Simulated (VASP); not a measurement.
# PtRh3 (I4/mmm) in VASP: relaxation of cell and atoms with PBEsol

Aim: the relaxation of cell and atoms of PtRh3 with PBEsol.

Everything below comes from runs of VASP 6.6.1. Logs are shortened: lines on timing, memory, paths and dates and some standing lists are left out, and cuts for length are marked.

## (1) The cell of the first run

The structure is tetragonal, space group I4/mmm (No. 139). Conventional cell: a = 3.863 Å, b = 3.863 Å, c = 7.735 Å, α = 90.00°, β = 90.00°, γ = 90.00°. Rh (site symmetry -4m2) has 8 Rh at 2.73 Å and 4 Pt at 2.73 Å within 3.6 Å. Within 3.6 Å of Rh (site symmetry 4/mmm) lie 4 Pt at 2.73 Å and 8 Rh at 2.73 Å. Pt (site symmetry 4/mmm) has 12 Rh at 2.73 Å within 3.6 Å.

## (2) Relaxation of cell and atoms, PBEsol

Contents of INCAR:

```
SYSTEM = PtRh3
PREC = Accurate ; ENCUT = 600
EDIFF = 1E-6 ; ISMEAR = 0
SIGMA = 0.1 ; LREAL = .FALSE.
LASPH = .TRUE. ; NELM = 100
ALGO = Fast ; ISIF = 3
LWAVE = .FALSE. ; LCHARG = .FALSE.
GGA = PS ; IBRION = 2
NSW = 70 ; EDIFFG = -0.005
KPAR = 4
```

Contents of KPOINTS:

```
Automatic mesh
0
G
  16 16 16
  0 0 0
```

Contents of POSCAR:

```
PtRh3
1.0
   -1.9315580606      1.9315580606      3.8675505821
    1.9315580606     -1.9315580606      3.8675505821
    1.9315580606      1.9315580606     -3.8675505821
Rh Pt
3 1
Direct
    0.7500000000      0.2500000000      0.5000000000
    0.2500000000      0.7500000000      0.5000000000
    0.5000000000      0.5000000000      0.0000000000
    0.0000000000      0.0000000000      0.0000000000
```

Potentials or basis: VASP PAW PBE potentials, release 64 (Rh_pv, Pt).

Started as:

```console
cat potpaw_PBE.64/Rh_pv/POTCAR potpaw_PBE.64/Pt/POTCAR > POTCAR
mpirun -np 4 vasp_std > vasp.out
```

OUTCAR:

```text
SYSTEM = PtRh3
   PREC = Accurate
   ENCUT = 600
   EDIFF = 1E-6
   ISMEAR = 0
   LREAL = .FALSE.
   LASPH = .TRUE.
   NELM = 100
   ISIF = 3
   GGA = PS
   IBRION = 2
   NSW = 70
   EDIFFG = -0.005

 ion  position               nearest neighbor table
   1  0.750  0.250  0.500-   2 2.73   2 2.73   2 2.73   2 2.73   4 2.73   3 2.73   4 2.73   4 2.73
                             3 2.73   3 2.73   4 2.73   3 2.73
   2  0.250  0.750  0.500-   1 2.73   1 2.73   1 2.73   1 2.73   4 2.73   3 2.73   4 2.73   3 2.73
                             4 2.73   4 2.73   3 2.73   3 2.73
   3  0.500  0.500  0.000-   4 2.73   4 2.73   4 2.73   4 2.73   2 2.73   1 2.73   2 2.73   1 2.73
                             2 2.73   2 2.73   1 2.73   1 2.73
   4  0.000  0.000  0.000-   3 2.73   3 2.73   3 2.73   3 2.73   2 2.73   1 2.73   2 2.73   2 2.73
                             1 2.73   1 2.73   2 2.73   1 2.73

  LATTYP: Found a body centered tetragonal cell.
 ALAT       =     3.8631161212
 C/A-ratio  =     2.0022957948

  Lattice vectors:

 A1 = (  -1.9315580606,   1.9315580606,   3.8675505821)
 A2 = (   1.9315580606,  -1.9315580606,   3.8675505821)
 A3 = (   1.9315580606,   1.9315580606,  -3.8675505821)

Analysis of symmetry for initial positions (statically):
=====================================================================
 Subroutine PRICEL returns:
 Original cell was already a primitive cell.

 Routine SETGRP: Setting up the symmetry group for a
 body centered tetragonal supercell.

 Subroutine GETGRP returns: Found 16 space group operations
 (whereof 16 operations were pure point group operations)
 out of a pool of 16 trial point group operations.

The static configuration has the point symmetry D_4h.

Analysis of symmetry for dynamics (positions and initial velocities):
=====================================================================
 Subroutine PRICEL returns:
 Original cell was already a primitive cell.

 Routine SETGRP: Setting up the symmetry group for a
 body centered tetragonal supercell.

 Subroutine GETGRP returns: Found 16 space group operations
 (whereof 16 operations were pure point group operations)
 out of a pool of 16 trial point group operations.

The dynamic configuration has the point symmetry D_4h.

 Subroutine INISYM returns: Found 16 space group operations
 (whereof 16 operations are pure point group operations),
 and found     1 'primitive' translations

----------------------------------------------------------------------------------------

                                     Primitive cell

  volume of cell :      57.7180

  direct lattice vectors                    reciprocal lattice vectors
    -1.931558061  1.931558061  3.867550582     0.000000000  0.258858385  0.129280791
     1.931558061 -1.931558061  3.867550582     0.258858385  0.000000000  0.129280791
     1.931558061  1.931558061 -3.867550582     0.258858385  0.258858385  0.000000000

  length of vectors
     4.734953071  4.734953071  4.734953071     0.289346136  0.289346136  0.366081039

  position of ions in fractional coordinates (direct lattice)
     0.750000000  0.250000000  0.500000000
     0.250000000  0.750000000  0.500000000
     0.500000000  0.500000000  0.000000000
     0.000000000  0.000000000  0.000000000

  ion indices of the primitive-cell ions
   primitive index   ion index
                 1           1
                 2           2
                 3           3
                 4           4

----------------------------------------------------------------------------------------

 KPOINTS: Automatic mesh

Automatic generation of k-mesh.
 Grid dimensions read from file:
 generate k-points for:   16   16   16

 Generating k-lattice:

  Cartesian coordinates                     Fractional coordinates (reciprocal lattice)
     0.000000000  0.016178649  0.008080049     0.062500000  0.000000000  0.000000000
     0.016178649  0.000000000  0.008080049     0.000000000  0.062500000  0.000000000
     0.016178649  0.016178649  0.000000000     0.000000000  0.000000000  0.062500000

  Length of vectors
     0.018084134  0.018084134  0.022880065

  Shift w.r.t. Gamma in fractional coordinates (k-lattice)
     0.000000000  0.000000000  0.000000000

 Subroutine IBZKPT returns following result:
 ===========================================

 Found    349 irreducible k-points:

 Following reciprocal coordinates:
            Coordinates               Weight
  0.000000  0.000000  0.000000      1.000000
  0.062500  0.000000 -0.000000      8.000000
  0.125000  0.000000 -0.000000      8.000000
  0.187500  0.000000  0.000000      8.000000
  0.250000  0.000000 -0.000000      8.000000
  0.312500  0.000000  0.000000      8.000000
[... 16 lines left out ...]
 -0.125000  0.062500  0.000000     16.000000
 -0.062500  0.062500  0.000000      4.000000
 [... further k-points ...]
   k-points           NKPTS =    349   k-points in BZ     NKDIM =    349   number of bands    NBANDS=     33
   number of dos      NEDOS =    301   number of ions     NIONS =      4
   total plane-waves  NPLWV =  64000
   dimension x,y,z NGX =    40 NGY =   40 NGZ =   40
   dimension x,y,z NGXF=    80 NGYF=   80 NGZF=   80
   ions per type =               3   1
   NGX,Y,Z   is equivalent  to a cutoff of  14.04, 14.04, 14.04 a.u.
   NGXF,Y,Z  is equivalent  to a cutoff of  28.09, 28.09, 28.09 a.u.
 SYSTEM =  PtRh3
   PREC   = accura    normal or accurate (medium, high low for compatibility)
   ISTART =      0    job   : 0-new  1-cont  2-samecut
   ICHARG =      2    charge: 1-file 2-atom 10-const
   ISPIN  =      1    spin polarized calculation?
   LNONCOLLINEAR =      F non collinear calculations
   LSORBIT =      F    spin-orbit coupling
   LASPH  =      T    aspherical Exc in radial PAW
   ENCUT  =  600.0 eV  44.10 Ry    6.64 a.u.   9.46  9.46  9.46*2*pi/ulx,y,z
   NELM   =    100;   NELMIN=  2; NELMDL= -5     # of ELM steps
   EDIFF  = 0.1E-05   stopping-criterion for ELM
   LREAL  =      F    real-space projection
   EDIFFG = -.5E-02   stopping-criterion for IOM
   NSW    =     70    number of steps for IOM
   IBRION =      2    ionic relax: 0-MD 1-quasi-New 2-CG
   NFREE  =      1    steps in history (QN), initial steepest desc. (CG)
   ISIF   =      3    stress and relaxation
   ISYM   =      2    0-nonsym 1-usesym 2-fastsym
   POTIM  = 0.5000    time-step for ionic-motion
   TEBEG  =    0.0;   TEEND  =   0.0 temperature during run
   PSTRESS=    0.0 pullay stress
   NELECT =      55.0000    total number of electrons
   NUPDOWN=      -1.0000    fix difference up-down
   EMIN   =  10.00;   EMAX   =-10.00  energy-range for DOS
   EFERMI =   0.00;   METHOD = LEGACY
   ISMEAR =     0;   SIGMA  =   0.10  broadening in eV -4-tet -1-fermi 0-gaus
   EFERMI_NEDOS =   21; number of points for ismear=-14 and -15
   IALGO  =     68    algorithm
   IMIX   =      4    mixing-type and parameters
     AMIX     =   0.40;   BMIX     =  1.00
     AMIX_MAG =   1.60;   BMIX_MAG =  1.00
  volume/ion in A,a.u.               =      14.43        97.38
  Fermi-wavevector in a.u.,A,eV,Ry     =   1.610986  3.044323 35.310891  2.595277
  Thomas-Fermi vector in A             =   2.706449
   LORBIT       =      0    0 simple, 1 ext, 2 COOP (PROOUT), +10 PAW based schemes
   GGA     = PS    functional components
   LHFCALC =     F    Hartree Fock is set to
   AEXX    =    0.0000 exact exchange contribution
   IVDW    =     0    specifies the selected vdW correction
   LEPSILON=     F    determine dielectric tensor
   LRPA    =     F    only Hartree local field effects (RPA)
 conjugate gradient relaxation of ions
 non-spin polarized calculation
 RMM-DIIS sequential band-by-band and
 Gauss-broadening in eV      SIGMA  =   0.10
  energy-cutoff  :      600.00
  volume of cell :       57.72
 maximum number of plane-waves:      1975
 NGX is ok and might be reduce to    40
   NGX = 19   NGY = 19   NGZ = 19

--------------------------------------- Ionic step        1  -------------------------------------------

 number of electron      54.9999995 magnetization

 Free energy of the ion-electron system (eV)
  ---------------------------------------------------
  ext. energy  EPLUGINS =         0.00000000
  ---------------------------------------------------
  free energy    TOTEN  =       -31.39755898 eV

  energy without entropy =      -31.36723265  energy(sigma->0) =      -31.38239581

------------------------ aborting loop because EDIFF is reached ----------------------------------------

  FORCE on cell =-STRESS in cart. coord.  units (eV):
  Direction    XX          YY          ZZ          XY          YZ          ZX
  --------------------------------------------------------------------------------------
  -------------------------------------------------------------------------------------
  Total       -3.8408994     -3.8408994     -3.8347846      0.0000000      0.0000000      0.0000000
  in kB     -106.6183578   -106.6183578   -106.4486193      0.0000000      0.0000000      0.0000000
  external PRESSURE =    -106.5617783 kB  Pullay stress =       0.0000000 kB
[... 213 lines left out ...]
  energy  without entropy=      -31.4483099503  energy(sigma->0) =      -31.46250145

--------------------------------------- Ionic step        7  -------------------------------------------

 number of electron      55.0000003 magnetization

 Free energy of the ion-electron system (eV)
  ---------------------------------------------------
  ext. energy  EPLUGINS =         0.00000000
  ---------------------------------------------------
  free energy    TOTEN  =       -31.47675035 eV

  energy without entropy =      -31.44841489  energy(sigma->0) =      -31.46258262

 E-fermi :  11.9245     XC(G=0): -14.1602

 val. band max:       11.9237472036   @ k =  -0.4375  -0.4375   0.3125
 cond. band min:      11.9250264546   @ k =  -0.2500   0.4375   0.1250
 fundamental gap:      0.0012792510
 Fermi energy:        11.9244768734

 k-point     1 :       0.0000    0.0000    0.0000
  band No.  band energies     occupation
      1     -34.9924      2.00000
      2     -34.8667      2.00000
      3     -34.8667      2.00000
      4     -34.8078      2.00000
      5     -34.8078      2.00000
      6     -34.6754      2.00000
[... 853 lines left out ...]
     32      19.8960      0.00000
     33      20.4130      0.00000

 [... further k-points ...]
[... 5 lines left out ...]
  --------------------------------------------------------------------------------------
  -------------------------------------------------------------------------------------
  Total        0.0053363      0.0053363      0.0024241      0.0000000      0.0000000      0.0000000
  in kB        0.1541975      0.1541975      0.0700480      0.0000000      0.0000000      0.0000000
  external PRESSURE =       0.1261477 kB  Pullay stress =       0.0000000 kB
[... 19 lines left out ...]
  FREE ENERGIE OF THE ION-ELECTRON SYSTEM (eV)
  ---------------------------------------------------
  free  energy   TOTEN  =       -31.4767503455 eV

  energy  without entropy=      -31.4484148867  energy(sigma->0) =      -31.46258262

 reached required accuracy - stopping structural energy minimisation
```

It took 49 min on 4 MPI ranks of Oxide Virtual Turin-like, shared host; peak memory 0.78 GiB.

What came out:

```
Free energy                           : -31.4768 eV
Relaxed volume                        : 13.86 Å³/atom
Relaxed cell                          : a = 4.672 Å, b = 4.672 Å, c = 4.672 Å, α = 131.85°, β = 131.85°, γ = 70.47°
Space group after relaxing (to 0.1 Å) : I4/mmm (No. 139)
Energy gained by relaxing             : 19.8 meV/atom
Ionic steps                           : 7
Pressure after relaxing               : 0.0 GPa
Band gap on the k mesh                : zero (an odd number of electrons rules out a gap without spin polarisation)
```

The path:
```csv
step,energy change (eV),largest force (eV/Å),pressure (GPa),volume (Å³)
1,0.0000,0.0000,-10.66,57.72
2,0.5152,0.0000,39.31,50.07
3,-0.0791,0.0000,-0.40,55.53
4,-0.0792,0.0000,-0.10,55.47
5,-0.0792,0.0000,0.13,55.42
6,-0.0791,0.0000,-0.33,55.50
7,-0.0792,0.0000,0.01,55.45
```

Final structure:
```xyz
4
Lattice="-1.9059 1.9059 3.8162 1.9059 -1.9059 3.8162 1.9059 1.9059 -3.8162" Properties=species:S:1:pos:R:3 pbc="T T T"
Rh    0.0000    1.9059    1.9081
Rh    1.9059    0.0000    1.9081
Rh    0.0000    0.0000    3.8162
Pt    0.0000    0.0000    0.0000
```

Caveat: the PAW data sets were made with another functional, which shifts forces and pressure a little; spin-orbit coupling is left out, which moves the levels of the heavy elements.
